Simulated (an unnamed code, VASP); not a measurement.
# Cross-check of NiTe between VASP and the unnamed code, part 2 of 2

Wanted: the spread between two codes on one cell, functional and k mesh.

VASP 6.6.1 and the unnamed code.

So far: The starting structure; VASP: single point, PBEsol.

### 3. The unnamed code: single point, PBEsol

Level of this step: the unnamed code beside VASP: Kohn-Sham DFT, plane waves, PBEsol (unnamed code).

The unnamed code runs on its default PAW (the set named soft_2) files.

The same cell, functional, mesh and smearing now go to the unnamed code, which takes its cutoff from its data sets.

Input file input.yaml:

```yaml
crystal:
  lattice:
    - [3.98, 0.0, 0.0]
    - [-1.99, 3.4467811071, 0.0]
    - [0.0, 0.0, 5.38]
  atoms:
    - { symbol: Te, position: [0.6666666667, 0.3333333333, 0.75] }
    - { symbol: Te, position: [0.3333333333, 0.6666666667, 0.25] }
    - { symbol: Ni, position: [0.0, 0.0, 0.5], spin: 1.0 }
    - { symbol: Ni, position: [0.0, 0.0, 0.0], spin: 1.0 }
hamiltonian:
  xc: pbesol
  pseudopotentials: { kind: paw }
magnetization:
  spin_polarized: true
kpoints:
  mp_grid: { grid: [6, 6, 4] }
scf:
  occupations: { method: gaussian, width: 0.05 }
  n_extra_bands: 8
output:
  forces: true
  stress: true
  eigenvalues: true
  write_density: true
  write_potential: true
  elf: true
  volumetric_format: npy
```

The run is started by

```console
dft run input.yaml --threads 2 --pin off --max-ram 4608MiB --backend cpu --events-out ev --progress --plain --runs-dir out
```

Numbers of over 12 decimals in the logs are rounded to 6 here.

The program printed:

```text
scf.n_extra_bands = 8 over 34 filled bands (N_el = 68.0): the run solves 42 bands
Engine: dft, aarch64-unknown-linux-gnu
Pseudopotentials: kind: paw
Pseudopotential: Te, paw, valence charge 16, recommended cutoff 420 eV (normal), Te.paw
Pseudopotential: Ni, paw, valence charge 18, recommended cutoff 420 eV (normal), Ni.paw
Functional definition: PBEsol
  exchange = pbesol_x
  correlation = pbesol_c
Crystal: 4 atoms, lattice volume = 73.804 Å³
Basis set: ecut = 420 eV, 1445 PW (Γ), exchange–correlation on 54×54×72 points (8 copies of the dense FFT grid, shifted against one another)
Bands: 42, of which v1, the nominal top of the filled ones, is band 34 counted from 1 (33 counted from 0)
Symmetry: 24 space group operations
Space group: P63/mmc (ITA 194), of the structure as read, at distance tolerance 4.2e-5 Å
Magnetic group: BNS 194.263 (UNI 1493), of the structure as read, at distance tolerance 4.2e-5 Å
k-points: 21 of 144
Non-local potential: Te, projectors of the file, l = 0: 2, l = 1: 2, l = 2: 2, l = 3: 2
Non-local potential: Ni, projectors of the file, l = 0: 3, l = 1: 2, l = 2: 3, l = 3: 1
PAW form: soft (Blöchl's): semilocal exchange-correlation on the pseudo side does not see the compensation charge
PAW frozen core: Te, regenerated for the run's functional, and the local potential with it (the file was generated under x = pbe(κ = 0.804, μ = 0.219515), c = pbe(β = 0.066725))
PAW frozen core: Ni, regenerated for the run's functional, and the local potential with it (the file was generated under x = pbe(κ = 0.804, μ = 0.219515), c = pbe(β = 0.066725))
PAW one-centre angular grid: Te, 590 points (default); XC on 64 Gauss nodes
PAW one-centre angular grid: Ni, 590 points (default); XC on 64 Gauss nodes
Initial density: superposition of atomic densities (chi_scale 0.1, normalization cell)
Starting moments: Σ|m| = 2 μB on 2 of 4 sites
Initial wavefunctions: pseudopotential atomic-orbital guess
Functional: x = pbesol(κ = 0.804, μ = 0.123457), c = pbesol(β = 0.046)
SCF iter   1: F=—  HF=-25409.722344 eV  |F-HF|=—  |Δ(HF+E_count)|=         —  Δρ=8.14e-2 (↑4.03e-2 ↓8.14e-2)  dr2=2.39e0  dr2_m=2.34e0  M=0.433 μB ∫|m|=0.466 μB  β_m=0.30  ethr=3.10e-3  ⟨swp⟩=6.5  Hψ=6543  notcnv=0  defer=9
Mixer restart at iter 1: flushing history
preconditioner: auto → Kerker (q_TF=auto, 2.691 Å⁻¹)  [metal: Δε(μ)=0.003 eV  Ē_g=8.094 eV  σ=0.050 eV  W_gap=0.04  n_scr=22 (ndim 8)  ℏωp=24.5 eV  f_vac=0.000  D(μ)=5.27/eV (n_scr^D=54)]
spin=Collinear: Kerker preconditioning applied to the charge; magnetization (m = ρ↑ − ρ↓) channel mixes plain (no charge-response kernel on spin).
SCF iter   2: F=—  HF=-25411.653991 eV  |F-HF|=—  |Δ(HF+E_count)|=    1.93e0  Δρ=6.21e-2 (↑3.46e-2 ↓6.21e-2)  dr2=1.64e0  dr2_m=1.47e0  M=0.314 μB ∫|m|=0.340 μB  β_m=0.61  ethr=3.10e-3  ⟨swp⟩=2.0  Hψ=2328  notcnv=0  defer=126
SCF iter   3: F=—  HF=-25414.004405 eV  |F-HF|=—  |Δ(HF+E_count)|=    2.35e0  Δρ=2.07e-2 (↑2.07e-2 ↓2.05e-2)  dr2=1.35e0  dr2_m=3.20e-4  M=0.075 μB ∫|m|=0.075 μB  β_m=0.57  ethr=2.42e-3  ⟨swp⟩=2.9  Hψ=2735  notcnv=0  defer=126
SCF iter   4: F=—  HF=-25413.612286 eV  |F-HF|=—  |Δ(HF+E_count)|=   3.92e-1  Δρ=1.40e-2 (↑7.54e-3 ↓1.40e-2)  dr2=1.27e-1  dr2_m=1.44e-2  M=-0.027 μB ∫|m|=0.029 μB  β_m=0.65  ethr=1.98e-3  ⟨swp⟩=2.4  Hψ=2739  notcnv=0  defer=120
SCF iter   5: F=—  HF=-25413.755106 eV  |F-HF|=—  |Δ(HF+E_count)|=   1.43e-1  Δρ=5.74e-3 (↑5.74e-3 ↓5.54e-3)  dr2=4.64e-2  dr2_m=4.11e-5  M=0.017 μB ∫|m|=0.018 μB  β_m=0.83  ethr=1.87e-4  ⟨swp⟩=2.2  Hψ=3549  notcnv=0  defer=120
SCF iter   6: F=—  HF=-25413.781207 eV  |F-HF|=—  |Δ(HF+E_count)|=   2.61e-2  Δρ=3.82e-3 (↑3.45e-3 ↓3.82e-3)  dr2=2.53e-2  dr2_m=4.18e-5  M=0.013 μB ∫|m|=0.013 μB  β_m=0.90  ethr=6.82e-5  ⟨swp⟩=2.0  Hψ=2354  notcnv=0  defer=120
SCF iter   7: F=—  HF=-25413.781916 eV  |F-HF|=—  |Δ(HF+E_count)|=   7.09e-4  Δρ=3.25e-4 (↑2.71e-4 ↓3.25e-4)  dr2=3.63e-4  dr2_m=6.15e-6  M=0.012 μB ∫|m|=0.012 μB  β_m=0.95  ethr=3.72e-5  ⟨swp⟩=2.0  Hψ=2410  notcnv=0  defer=120
SCF iter   8: F=—  HF=-25413.781960 eV  |F-HF|=—  |Δ(HF+E_count)|=   4.34e-5  Δρ=3.35e-4 (↑1.55e-4 ↓3.35e-4)  dr2=1.52e-4  dr2_m=7.46e-6  M=0.007 μB ∫|m|=0.007 μB  β_m=0.97  ethr=5.34e-7  ⟨swp⟩=2.4  Hψ=2760  notcnv=0  defer=120
SCF iter   9: F=—  HF=-25413.781957 eV  |F-HF|=—  |Δ(HF+E_count)|=   2.34e-6  Δρ=1.66e-4 (↑1.66e-4 ↓1.01e-4)  dr2=4.11e-5  dr2_m=8.59e-7  M=0.002 μB ∫|m|=0.002 μB  β_m=0.99  ethr=2.24e-7  ⟨swp⟩=2.0  Hψ=2338  notcnv=0  defer=120
SCF iter  10: F=—  HF=-25413.781956 eV  |F-HF|=—  |Δ(HF+E_count)|=   1.75e-6  Δρ=5.27e-5 (↑5.27e-5 ↓1.39e-5)  dr2=2.23e-6  dr2_m=3.29e-7  M=0.001 μB ∫|m|=0.001 μB  β_m=0.99  ethr=6.05e-8  ⟨swp⟩=1.8  Hψ=1943  notcnv=0  defer=120
SCF iter  11: F=—  HF=-25413.781955 eV  |F-HF|=—  |Δ(HF+E_count)|=   1.88e-7  Δρ=8.73e-6 (↑8.19e-6 ↓8.73e-6)  dr2=1.19e-8  dr2_m=4.53e-8  M=0.000 μB ∫|m|=0.000 μB  β_m=1.00  ethr=3.27e-9  ⟨swp⟩=2.0  Hψ=2238  notcnv=0  defer=120
SCF iter  12: F=—  HF=-25413.781955 eV  |F-HF|=—  |Δ(HF+E_count)|=  6.66e-10  Δρ=4.74e-6 (↑4.74e-6 ↓1.06e-6)  dr2=1.60e-8  dr2_m=3.84e-9  M=0.000 μB ∫|m|=0.000 μB  β_m=1.00  ethr=1.76e-11  ⟨swp⟩=2.4  Hψ=3186  notcnv=0  defer=120
SCF iter  13: F=—  HF=-25413.781955 eV  |F-HF|=—  |Δ(HF+E_count)|=   1.79e-9  Δρ=1.60e-6 (↑1.60e-6 ↓3.81e-7)  dr2=2.05e-9  dr2_m=3.26e-10  M=0.000 μB ∫|m|=0.000 μB  β_m=1.00  ethr=1.76e-11  ⟨swp⟩=2.0  Hψ=2098  notcnv=0  defer=120
SCF iter  14: F=-25413.781955 eV  HF=-25413.781955 eV  |F-HF|=2.49e-9  |Δ(HF+E_count)|=  9.46e-11  Δρ=1.10e-6 (↑1.07e-6 ↓1.10e-6)  dr2=2.66e-9  dr2_m=5.48e-13  M=-0.000 μB ∫|m|=0.000 μB  ethr=3.02e-12  ⟨swp⟩=11.6  Hψ=12001  notcnv=0
SCF 1 converged in 14 iterations: F = -25413.781955 eV  dr2 = 2.66e-9
  greatest PAW one-centre occupation: 1.001 electrons in one spin orbital (limit 2), on the Ni atom at site 3 (counted from 0), in its partial waves of l = 1
WARN: the starting moments were not kept: the SCF closed with an absolute magnetisation of 2.2e-6 μB, where they sum to 2 μB in size (2 sites). That is at most 0.1 of that sum. Measured as dr2_m measures the in/out step, that magnetisation stands 1.8e-12 eV from none, at or under the dr2_threshold of 1.0e-7 eV: it is no larger than a step whose dr2_m would equal this threshold. The system may hold no moment; this SCF [...]
SCF converged after 14 iterations
Magnetization: -0.0000 μB (34.0000 up, 34.0000 down)
Absolute magnetization: 0.0000 μB (∫|ρ↑−ρ↓|, with the PAW one-centre terms)
Spin contamination: 0.0000 ħ² per cell (⟨S²⟩ above its minimum at these occupations)
Per-site moments (μB) at R_I (Å): [(-3.074227078677678e-7, 1.098301), (-3.0742270786529313e-7, 1.098301), (-5.9267953587347e-7, 1.098301), (-5.926795362107579e-7, 1.098301)]
Free energy (F): -25413.781955 eV
Harris-Foulkes:  -25413.781955 eV  (|F-HF|=2.49e-9)
Internal energy: -25413.775619 eV  (E = F + TS)
E sigma→0 (E₀):  -25413.778787 eV
Entropy (-TS):   -0.006336 eV (-1.584 meV/atom)
Fermi energy:    14.449358 eV
--- Per-component energies (eV) ---
  E_band       = -1060.319062
  E_kinetic    = 933.645945
  E_local      = -10368.830510  (includes V_loc(G=0)·N_el)
  E_nonlocal   = 671.880387
  E_hartree    = 4981.364980
  E_xc         = -415.908324
  E_vxc        = -427.397265  (∫ρ·V_xc dr)
  E_paw        = -12373.059140  (= ΣΔE_a)
  E_vpaw       = -1832.342420  (= ΣTr[D̂ρ^β])
  E_aug_tail   = 0.000724  (compensation charges beyond the density's cutoff)
  E_ewald      = -8844.013889
  E_core_change = 1.144208  (= ΣΔE_core)
  E_smearing   = -0.006336  (= −TS)
  E_closure    = -0.000000  (closes the sum)
  Σ components = -25413.781955   (vs F -25413.781955, Δ=0.00e0)
--- Forces (eV/Å), atoms counted from 1 ---
  atom   1  Te    -0.00000000    -0.00000000     0.00000000
  atom   2  Te     0.00000000     0.00000000     0.00000000
  atom   3  Ni    -0.00000000     0.00000000     0.00000000
  atom   4  Ni     0.00000000     0.00000000    -0.00000000
  max |Σ_I F_I| component: 5.78e-19 eV/Å
--- Stress (GPa, compression-positive) ---
       -3.326704       0.000000       0.000000
        0.000000      -3.326704       0.000000
        0.000000       0.000000      -6.541478
  P = ⅓ Tr σ = -4.3983 GPa (-43.983 kbar)
--- Band table (eV; the first three rows and the last of 42) ---
  k-point 0 ↑: bands = [... 30 lower, 13.5325, 13.5325, 14.2356, 15.7644, 15.8544, 15.8544, 16.6839, 17.9508, ... 4 higher]
  k-point 1 ↑: bands = [... 30 lower, 13.8037, 14.3136, 14.3616, 14.3616, 15.7366, 15.7366, 17.2992, 18.6455, ... 4 higher]
  k-point 2 ↑: bands = [... 30 lower, 13.2073, 13.2073, 15.2627, 15.2627, 15.2627, 15.2627, 18.5302, 18.5302, ... 4 higher]
  k-point 20 ↓: bands = [... 30 lower, 13.0567, 13.0567, 13.2077, 13.2077, 16.5423, 16.5423, 19.9246, 19.9246, ... 4 higher]
```

Wall time 7.2 s (2 threads of Arm Neoverse V1, shared host); peak memory 0.44 GiB; 14 s of CPU time.

The run ends at a pressure of -4.40 GPa.

### 4. Differences

Known differences besides the potentials themselves: the data sets hold 68 valence electrons in the unnamed code (default PAW (the set named soft_2) files) and 32 in VASP; the cutoff is 420 eV in the unnamed code and 400 eV in VASP; the unnamed code makes its cores anew for this functional, VASP keeps those of its PBE data sets. Total energies have different zeros and are not compared.

Both answers:

| quantity | unnamed code | VASP | difference |
| --- | --- | --- | --- |
| pressure (GPa) | -4.40 | -4.21 | -0.19 |

The unnamed code's pressure holds a Pulay correction of 0.04 GPa; VASP's holds none.

### 5. Further runs

Further runs change the set-up of one program: the unnamed code's method, potentials or start, or VASP's data sets, cutoff or form of LDA. The table gives the unnamed code less VASP for each quantity, since a change that brings one quantity closer may part another.

| run | pressure (GPa) |
| --- | --- |
| as above | -0.19 |
| unnamed code's all-electron LAPW method | -0.19 |

The further unnamed-code run took 44 s on 2 threads of Arm Neoverse V1, shared host.

### 6. Outcome

* difference in pressure (single point, PBEsol): -0.19 GPa

The difference in pressure is -0.19 GPa (single point, PBEsol), within the 1 GPa picked in this series as the mark of a large difference. For single point, PBEsol, no further run moves any of the tabulated differences by more than a quarter of its size. Such differences can come from data sets, numerical settings and the points named under the comparisons, not from the functional's error against experiment.

[Lines on the potential files, build, host, timing and source positions are cut from VASP's logs without a mark.]

[Logs are printed without paths, hosts, clocks, repeated set-up lines and the standing remarks that a program may print on its own settings, such as how far it seeks lower states.]

[Hosts, paths, dates, database ids (printed as entryN), source tags and the programs' standing remarks are cut or masked in the printed files.]
